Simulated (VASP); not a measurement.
**How SCF solver and k-mesh change a VASP run on Moissanite 6O SiC**

How sensitive are energy, pressure and forces of Moissanite 6O SiC to the SCF solver and k-mesh? The series runs use LDA. The SCF solver tried: ALGO = Normal; ALGO = Fast; ALGO = VeryFast; ALGO = All; ALGO = Damped; AMIX = 0.1, BMIX = 0.01; AMIX = 0.8; IMIX = 1, AMIX = 0.2. The k-mesh tried: 2 2 1; 3 3 1; 4 4 1; 6 6 1; 7 7 2; 10 10 2; 12 12 3; 15 15 3. The start is a cell from a database of measured crystal structures.

Main program and level: VASP 6.6.1; LDA; plane waves and PAW (Si, C).

### 1. The structure

It takes space group Cmc2_1 (No. 36, orthorhombic). The conventional cell has a = 3.078 Å, b = 5.335 Å, c = 15.122 Å, α = 90.00°, β = 90.00°, γ = 90.00°. Nearest to Si lie 4 C at 1.87 to 1.91 Å. Nearest to Si lie 4 C at 1.87 to 1.92 Å. Si has 4 C at 1.87 to 1.92 Å nearest. C has 4 Si at 1.87 to 1.92 Å nearest. Nearest to C lie 4 Si at 1.87 to 1.92 Å. Nearest to C lie 4 Si at 1.87 to 1.91 Å. Farther neighbours are not listed.

As a file:

```
Si C
1.0
     1.53890   -2.66750    0.00000
     1.53890    2.66750    0.00000
     0.00000    0.00000   15.12190
Si C
6 6
Direct
  0.16730 0.83270 0.85800
  0.83270 0.16730 0.35800
  0.50070 0.49930 0.52410
  0.49930 0.50070 0.02410
  0.83570 0.16430 0.69124
  0.16430 0.83570 0.19124
  0.49600 0.50400 0.65030
  0.50400 0.49600 0.15030
  0.16000 0.84000 0.98170
  0.84000 0.16000 0.48170
  0.82900 0.17100 0.81680
  0.17100 0.82900 0.31680
```

### 2. SCF solver: ALGO = Normal

All solvers should reach one answer; they differ in cycles and robustness. LDA, the lowest rung, knows the local density alone.

INCAR

```
SYSTEM = SiC
PREC = Accurate
ENCUT = 520
EDIFF = 1E-06
NELM = 100
ISMEAR = -1
SIGMA = 0.05
LREAL = .FALSE.
ALGO = Normal
GGA = CA
NBANDS = 36
LORBIT = 11
LWAVE = .FALSE.
LCHARG = .FALSE.
KPAR = 8
ISIF = 2
```

POSCAR

```
SiC
1.0
    1.5389000000     -2.6675000000      0.0000000000
    1.5389000000      2.6675000000      0.0000000000
    0.0000000000      0.0000000000     15.1219000000
Si C
6 6
Direct
    0.1673000000      0.8327000000      0.8580000000
    0.8327000000      0.1673000000      0.3580000000
    0.5007000000      0.4993000000      0.5241000000
    0.4993000000      0.5007000000      0.0241000000
    0.8357000000      0.1643000000      0.6912400000
    0.1643000000      0.8357000000      0.1912400000
    0.4960000000      0.5040000000      0.6503000000
    0.5040000000      0.4960000000      0.1503000000
    0.1600000000      0.8400000000      0.9817000000
    0.8400000000      0.1600000000      0.4817000000
    0.8290000000      0.1710000000      0.8168000000
    0.1710000000      0.8290000000      0.3168000000
```

KPOINTS

```
Automatic mesh
0
Gamma
7 7 2
0 0 0
```

The projector-augmented-wave data sets are Si and C (PBE family, release 64).

On the command line:

```bash
$ mpirun -np 8 vasp_std
```

The program printed:

```text
[banner, memory and clock lines left out]
running    8 mpi-ranks, on    1 nodes
 distrk:  each k-point on    1 cores,    8 groups
 distr:  one band on    1 cores,    1 groups

 POSCAR found type information on POSCAR SiC
 POSCAR found :  2 types and      12 ions
|                                                                             |
|           W    W    AA    RRRRR   N    N  II  N    N   GGGG   !!!           |
|           W    W   A  A   R    R  NN   N  II  NN   N  G    G  !!!           |
|           W    W  A    A  R    R  N N  N  II  N N  N  G       !!!           |
|           W WW W  AAAAAA  RRRRR   N  N N  II  N  N N  G  GGG   !            |
|           WW  WW  A    A  R   R   N   NN  II  N   NN  G    G                |
|           W    W  A    A  R    R  N    N  II  N    N   GGGG   !!!           |
|                                                                             |
|     For optimal performance we recommend to set                             |
|       NCORE = 2 up to number-of-cores-per-socket                            |
|     NCORE specifies how many cores store one orbital (NPAR=cpu/NCORE).      |
|     This setting can greatly improve the performance of VASP for DFT.       |
|     The default, NCORE=1 might be grossly inefficient on modern             |
|     multi-core architectures or massively parallel machines. Do your        |
|     Unfortunately you need to use the default for GW and RPA                |
|     calculations (for HF NCORE is supported but not extensively tested      |
|     yet).                                                                   |
|                                                                             |

|                                                                             |
|               ----> ADVICE to this user running VASP <----                  |
|                                                                             |
|     You enforced a specific xc type in the INCAR file but a different       |
|     [... a line on the potential file left out ...]
|     I HOPE YOU KNOW WHAT YOU ARE DOING!                                     |
|                                                                             |

 LDA part: xc-table for (Slater(with rela. corr.)+CA(PZ))
 , standard interpolation
 POSCAR, INCAR and KPOINTS ok, starting setup
 FFT: planning ... GRIDC
 FFT: planning ... GRID_SOFT
 FFT: planning ... GRID
 WAVECAR not read
 entering main loop
       N       E                     dE             d eps       ncg     rms          rms(c)
DAV:   1     0.112596431197E+03    0.11260E+03   -0.21771E+04  2304   0.120E+03
DAV:   2    -0.990977135207E+02   -0.21169E+03   -0.19838E+03  2984   0.208E+02
DAV:   3    -0.110829894447E+03   -0.11732E+02   -0.11649E+02  3032   0.466E+01
DAV:   4    -0.111012160170E+03   -0.18227E+00   -0.18186E+00  2920   0.663E+00
DAV:   5    -0.111016161593E+03   -0.40014E-02   -0.39979E-02  2948   0.932E-01    0.202E+01
DAV:   6    -0.999185117899E+02    0.11098E+02   -0.33114E+01  2852   0.212E+01    0.849E+00
DAV:   7    -0.995678161548E+02    0.35070E+00   -0.29986E+00  3056   0.665E+00    0.380E+00
DAV:   8    -0.994633935749E+02    0.10442E+00   -0.19954E-01  2788   0.179E+00    0.120E+00
DAV:   9    -0.994478477822E+02    0.15546E-01   -0.28091E-02  2920   0.720E-01    0.168E-01
DAV:  10    -0.994480033906E+02   -0.15561E-03   -0.21101E-03  2836   0.199E-01    0.800E-02
DAV:  11    -0.994480155445E+02   -0.12154E-04   -0.57837E-05  3008   0.404E-02    0.328E-02
DAV:  12    -0.994480077302E+02    0.78144E-05   -0.11391E-05  2880   0.142E-02    0.131E-02
DAV:  13    -0.994480065966E+02    0.11336E-05   -0.51275E-06  2664   0.828E-03    0.190E-03
DAV:  14    -0.994480065876E+02    0.89949E-08   -0.24873E-07  1704   0.258E-03
   1 F= -.99448007E+02 E0= -.99448007E+02  d E =-.334862E-09
```

It took 21 s on 8 MPI ranks of Intel Xeon Platinum 8259CL at 2.50GHz (Skylake/Cascade Lake), shared host; peak memory 2.2 GiB; 2.2 min of CPU time.

The logs omit lines about the potential files and the build; timing stands in the text.

Parts of OUTCAR (step 2):

```text
ion  position               nearest neighbor table
   1  0.167  0.833  0.858-  11 1.87  11 1.87   9 1.87  11 1.91   4 3.07   4 3.08   4 3.08   5 3.08
                             5 3.09   5 3.09
   2  0.833  0.167  0.358-  12 1.87  12 1.87  10 1.87  12 1.91   3 3.07   3 3.08   3 3.08   6 3.08
                             6 3.09   6 3.09
   3  0.501  0.499  0.524-  10 1.87  10 1.87   7 1.91  10 1.92   2 3.07   2 3.08   2 3.08   5 3.09
                             5 3.09   5 3.10
   4  0.499  0.501  0.024-   9 1.87   9 1.87   8 1.91   9 1.92   1 3.07   1 3.08   1 3.08   6 3.09
                             6 3.09   6 3.10
   5  0.836  0.164  0.691-   7 1.87   7 1.87  11 1.90   7 1.92   1 3.08   3 3.09   3 3.09   1 3.09
                             1 3.09   3 3.10
   6  0.164  0.836  0.191-   8 1.87   8 1.87  12 1.90   8 1.92   2 3.08   4 3.09   4 3.09   2 3.09
                             2 3.09   4 3.10
   7  0.496  0.504  0.650-   5 1.87   5 1.87   3 1.91   5 1.92
   8  0.504  0.496  0.150-   6 1.87   6 1.87   4 1.91   6 1.92
   9  0.160  0.840  0.982-   1 1.87   4 1.87   4 1.87   4 1.92
  10  0.840  0.160  0.482-   2 1.87   3 1.87   3 1.87   3 1.92
  11  0.829  0.171  0.817-   1 1.87   1 1.87   5 1.90   1 1.91
  12  0.171  0.829  0.317-   2 1.87   2 1.87   6 1.90   2 1.91

  LATTYP: Found a base centered orthorhombic cell.
 ALAT       =     3.0778000000
 B/A-ratio  =     1.7333809864
 C/A-ratio  =     4.9132172331

 Subroutine GETGRP returns: Found  4 space group operations
 (whereof  2 operations were pure point group operations)

The static configuration has the point symmetry C_1h.
 The point group associated with its full space group is C_2v.

 Found     32 irreducible k-points:

   k-points           NKPTS =     32   k-points in BZ     NKDIM =     32   number of bands    NBANDS=     36

   dimension x,y,z NGX =    24 NGY =   24 NGZ =  112
   dimension x,y,z NGXF=    48 NGYF=   48 NGZF=  224

   ENCUT  =  520.0 eV  38.22 Ry    6.18 a.u.   5.73  5.73 28.12*2*pi/ulx,y,z

   NELECT =      48.0000    total number of electrons

 k-points in reciprocal lattice and weights: Automatic mesh
   0.00000000  0.00000000  0.00000000       0.010
   0.14285714  0.00000000  0.00000000       0.041
   0.28571429  0.00000000  0.00000000       0.041
   0.42857143  0.00000000  0.00000000       0.041
   0.14285714  0.14285714  0.00000000       0.020
   0.28571429  0.14285714  0.00000000       0.041
   0.42857143  0.14285714  0.00000000       0.041
  -0.42857143  0.14285714  0.00000000       0.041
  -0.28571429  0.14285714  0.00000000       0.041
[...]
0.42857143  0.42857143  0.50000000       0.020
  -0.42857143  0.42857143  0.50000000       0.020

 average (electrostatic) potential at core
       1 -79.8758       2 -79.8758       3 -80.0211       4 -80.0211       5 -79.9194
       6 -79.9194       7 -44.8059       8 -44.8059       9 -44.8597      10 -44.8597
      11 -44.7499      12 -44.7499

 E-fermi :   9.0163

 k-point     1 :       0.0000    0.0000    0.0000
  band No.  band energies     occupation
    ...
     20       7.6891      2.00000
     21       7.7328      2.00000
     22       7.8491      2.00000
     23       7.9526      2.00000
     24       8.0636      2.00000
     25      13.1130      0.00000
     26      13.2649      0.00000
     27      13.7045      0.00000
     28      14.2249      0.00000
     29      14.2861      0.00000
    ...

 k-point     2 :       0.1429    0.0000    0.0000
  band No.  band energies     occupation
    ...
     20       6.8021      2.00000
     21       7.3579      2.00000
     22       7.3654      2.00000
     23       7.7154      2.00000
     24       7.8562      2.00000
     25      12.9342      0.00000
     26      13.3088      0.00000
     27      13.3549      0.00000
     28      13.9717      0.00000
     29      14.3765      0.00000
    ...

 k-point     3 :       0.2857    0.0000    0.0000
  band No.  band energies     occupation
    ...
     20       6.2780      2.00000
     21       6.6726      2.00000
     22       6.7131      2.00000
     23       7.0866      2.00000
     24       7.3448      2.00000
     25      11.1813      0.00000
     26      11.3457      0.00000
     27      11.9646      0.00000
     28      12.5546      0.00000
     29      13.3926      0.00000
    ...

  Total       -0.4440007     -3.3154349     -2.4179637      0.0000000      0.0000000      0.0000000
  in kB       -5.7298468    -42.7858238    -31.2039213      0.0000000      0.0000000      0.0000000
  external PRESSURE =     -26.5731973 kB  Pullay stress =       0.0000000 kB

  energy-cutoff  :      520.00
  volume of cell :      124.15
      direct lattice vectors                 reciprocal lattice vectors
     1.538900000 -2.667500000  0.000000000     0.324907401 -0.187441425  0.000000000
     1.538900000  2.667500000  0.000000000     0.324907401  0.187441425  0.000000000
     0.000000000  0.000000000 15.121900000     0.000000000  0.000000000  0.066129256

 POSITION                                       TOTAL-FORCE (eV/Angst)
 -----------------------------------------------------------------------------------
      1.53890      1.77495     12.97459         0.000000      0.506578     -0.215886
      1.53890     -1.77495      5.41364         0.000000     -0.506578     -0.215886
      1.53890     -0.00373      7.92539         0.000000     -0.439278      0.088598
      1.53890      0.00373      0.36444         0.000000      0.439278      0.088598
      1.53890     -1.79096     10.45286         0.000000      0.645216      0.220781
      1.53890      1.79096      2.89191         0.000000     -0.645216      0.220781
      1.53890      0.02134      9.83377         0.000000     -0.604236     -0.287057
      1.53890     -0.02134      2.27282         0.000000      0.604236     -0.287057
      1.53890      1.81390     14.84517         0.000000     -0.591571      0.409233
      1.53890     -1.81390      7.28422         0.000000      0.591571      0.409233
      1.53890     -1.75522     12.35157         0.000000     -0.517432     -0.215669
      1.53890      1.75522      4.79062         0.000000      0.517432     -0.215669
 -----------------------------------------------------------------------------------
    total drift:                               -0.000000      0.000000      0.000082

  FREE ENERGIE OF THE ION-ELECTRON SYSTEM (eV)
  ---------------------------------------------------
  free  energy   TOTEN  =       -99.4480065876 eV

  energy  without entropy=      -99.4480065873  energy(sigma->0) =      -99.44800659

 total charge
# of ion       s       p       d       tot
------------------------------------------
    1        0.707   0.982   0.000   1.689
    2        0.707   0.982   0.000   1.689
    3        0.706   0.968   0.000   1.674
    4        0.706   0.968   0.000   1.674
    5        0.707   0.972   0.000   1.679
    6        0.707   0.972   0.000   1.679
    7        0.822   1.708   0.000   2.529
    8        0.822   1.708   0.000   2.529
    9        0.822   1.711   0.000   2.534
   10        0.822   1.711   0.000   2.534
   11        0.821   1.709   0.000   2.530
   12        0.821   1.709   0.000   2.530
--------------------------------------------------
tot          9.172  16.100   0.000  25.271

[... 3 further parts left out ...]
```

The gap is read on the k-mesh alone, so it is an upper bound where the band edges lie off the mesh. The PAW data sets were made with PBE, though LDA sets exist; this is a small mismatch.

A gap read on the k-mesh alone can miss the band edges.

This step gave:

| Property | Result |
| --- | --- |
| SCF cycles | 14 |
| electrons | 48 |
| bands | 36 |
| irreducible k-points | 32 |
| symmetry operations | 4 |
| free energy (TOTEN) | -99.4480 eV |
| Fermi energy | 9.016 eV |
| pressure | -2.657 GPa |
| metallic | no |
| valence top at k | 0, 0, 0 |
| conduction bottom at k | -0.4286, 0.4286, 0 |
| least direct gap at k | 0.4286, 0, 0 |
| gap on the k-mesh | 1.965 eV |
| least direct gap on the k-mesh | 3.158 eV |

The series starts at -8.2873 eV an atom and -2.66 GPa, after 14 cycles in 21 s.

### 3. SCF solver: ALGO = Fast

Edit INCAR of step 2 so:

```diff
@@ -8,3 +8,3 @@
 LREAL = .FALSE.
-ALGO = Normal
+ALGO = Fast
 GGA = CA
```

POSCAR is that of step 2.

KPOINTS is that of step 2.

On the command line:

```bash
$ mpirun -np 8 vasp_std
```

The program printed:

```text
[banner, memory and clock lines left out]
running    8 mpi-ranks, on    1 nodes
[...]
[... a notice as in an earlier step ...]

 [... a notice as in an earlier step ...]

 LDA part: xc-table for (Slater(with rela. corr.)+CA(PZ))
 , standard interpolation
 POSCAR, INCAR and KPOINTS ok, starting setup
[...]
entering main loop
       N       E                     dE             d eps       ncg     rms          rms(c)
[... 5 cycles as in an earlier step ...]
RMM:   6    -0.996151865680E+02    0.11401E+02   -0.28780E+01  2444   0.185E+01    0.861E+00
RMM:   7    -0.996848939944E+02   -0.69707E-01   -0.10562E+01  2627   0.121E+01    0.431E+00
RMM:   8    -0.995057288229E+02    0.17917E+00   -0.15076E+00  2528   0.518E+00    0.136E+00
RMM:   9    -0.994503256133E+02    0.55403E-01   -0.99973E-02  2800   0.173E+00    0.387E-01
[...]
RMM:  13    -0.994480029014E+02   -0.15557E-04   -0.20173E-04  2954   0.610E-02    0.141E-02
RMM:  14    -0.994480086324E+02   -0.57309E-05   -0.48745E-05  2985   0.280E-02    0.142E-02
RMM:  15    -0.994480086590E+02   -0.26656E-07   -0.71389E-06  2632   0.123E-02
   1 F= -.99448009E+02 E0= -.99448009E+02  d E =-.337714E-09
```

It took 25 s on 8 MPI ranks; peak memory 2.2 GiB.

OUTCAR, selected parts (step 3):

```text
  Total       -0.4615704     -3.3345761     -2.4353426      0.0000000      0.0000000      0.0000000
  in kB       -5.9565846    -43.0328417    -31.4281961      0.0000000      0.0000000      0.0000000
  external PRESSURE =     -26.8058741 kB  Pullay stress =       0.0000000 kB

 POSITION                                       TOTAL-FORCE (eV/Angst)
 -----------------------------------------------------------------------------------
      1.53890      1.77495     12.97459         0.000000      0.506614     -0.215948
      1.53890     -1.77495      5.41364         0.000000     -0.506614     -0.215948
      1.53890     -0.00373      7.92539         0.000000     -0.439349      0.088606
      1.53890      0.00373      0.36444         0.000000      0.439349      0.088606
      1.53890     -1.79096     10.45286         0.000000      0.645269      0.220823
      1.53890      1.79096      2.89191         0.000000     -0.645269      0.220823
      1.53890      0.02134      9.83377         0.000000     -0.604239     -0.287096
      1.53890     -0.02134      2.27282         0.000000      0.604239     -0.287096
      1.53890      1.81390     14.84517         0.000000     -0.591599      0.409315
      1.53890     -1.81390      7.28422         0.000000      0.591599      0.409315
      1.53890     -1.75522     12.35157         0.000000     -0.517465     -0.215700
      1.53890      1.75522      4.79062         0.000000      0.517465     -0.215700
 -----------------------------------------------------------------------------------
    total drift:                               -0.000000      0.000000      0.000308

  FREE ENERGIE OF THE ION-ELECTRON SYSTEM (eV)
  ---------------------------------------------------
  free  energy   TOTEN  =       -99.4480086590 eV

  energy  without entropy=      -99.4480086587  energy(sigma->0) =      -99.44800866

[... 2 parts as in an earlier step ...]

[... 1 further part left out ...]
[key lines of the parts left out:]
E-fermi :   9.0157
```

Against the first of the series the energy stays within 0.01 meV an atom; the pressure moves by -0.02 GPa, after 15 cycles in 25 s.

### 4. SCF solver: ALGO = VeryFast

Edit INCAR of step 3 so:

```diff
@@ -8,3 +8,3 @@
 LREAL = .FALSE.
-ALGO = Fast
+ALGO = VeryFast
 GGA = CA
```

POSCAR is that of step 3.

KPOINTS is that of step 3.

On the command line:

```bash
$ mpirun -np 8 vasp_std
```

The program printed:

```text
[... set-up lines as in an earlier step ...]
 entering main loop
       N       E                     dE             d eps       ncg     rms          rms(c)
RMM:   1     0.338467023049E+03    0.33847E+03   -0.15378E+04  1152   0.997E+02
RMM:   2     0.237089784081E+02   -0.31476E+03   -0.30731E+03  1152   0.217E+02
RMM:   3    -0.646259376469E+02   -0.88335E+02   -0.83531E+02  1152   0.909E+01
RMM:   4    -0.976208559027E+02   -0.32995E+02   -0.24819E+02  1152   0.586E+01
[...]
RMM:  19    -0.994480189418E+02   -0.23910E-04   -0.29845E-04  2977   0.661E-02    0.596E-02
RMM:  20    -0.994480066656E+02    0.12276E-04   -0.52843E-05  2828   0.304E-02    0.148E-02
RMM:  21    -0.994480064879E+02    0.17768E-06   -0.67147E-06  2627   0.106E-02
   1 F= -.99448006E+02 E0= -.99448006E+02  d E =-.347140E-09
```

Elapsed: 31 s, on 8 MPI ranks; peak memory 2.2 GiB; 3.2 min of CPU time.

Parts of OUTCAR (step 4):

```text
  Total       -0.4467861     -3.3194635     -2.4221138      0.0000000      0.0000000      0.0000000
  in kB       -5.7657928    -42.8378135    -31.2574787      0.0000000      0.0000000      0.0000000
  external PRESSURE =     -26.6203617 kB  Pullay stress =       0.0000000 kB

 POSITION                                       TOTAL-FORCE (eV/Angst)
 -----------------------------------------------------------------------------------
      1.53890      1.77495     12.97459         0.000000      0.506601     -0.215862
      1.53890     -1.77495      5.41364         0.000000     -0.506601     -0.215862
      1.53890     -0.00373      7.92539         0.000000     -0.439331      0.088606
      1.53890      0.00373      0.36444         0.000000      0.439331      0.088606
      1.53890     -1.79096     10.45286         0.000000      0.645251      0.220793
      1.53890      1.79096      2.89191         0.000000     -0.645251      0.220793
      1.53890      0.02134      9.83377         0.000000     -0.604359     -0.287148
      1.53890     -0.02134      2.27282         0.000000      0.604359     -0.287148
      1.53890      1.81390     14.84517         0.000000     -0.591702      0.409209
      1.53890     -1.81390      7.28422         0.000000      0.591702      0.409209
      1.53890     -1.75522     12.35157         0.000000     -0.517528     -0.215598
      1.53890      1.75522      4.79062         0.000000      0.517528     -0.215598
 -----------------------------------------------------------------------------------
    total drift:                               -0.000000      0.000000      0.000288

  FREE ENERGIE OF THE ION-ELECTRON SYSTEM (eV)
  ---------------------------------------------------
  free  energy   TOTEN  =       -99.4480064879 eV

  energy  without entropy=      -99.4480064876  energy(sigma->0) =      -99.44800649

[... 2 parts as in an earlier step ...]

[... 1 further part left out ...]
[key lines of the parts left out:]
E-fermi :   9.0315
```

Against the first of the series the energy stays within 0.01 meV an atom and the pressure within 0.01 GPa, after 21 cycles in 31 s.

(Continued in part 2 of 4.)

[Lines on the potential files, build, host, timing and source positions are cut from VASP's logs without a mark.]

[Logs are printed without paths, hosts, clocks, repeated set-up lines and the standing remarks that a program may print on its own settings, such as how far it seeks lower states.]

[Hosts, paths, dates, database ids (printed as entryN), source tags and the programs' standing remarks are cut or masked in the printed files.]

[A measured line is paired with the nearest computed mode of its activity, which favours agreement.]

[In band tables of VASP the shares of atoms and orbitals are scaled to a sum of 1 inside the atoms' spheres.]
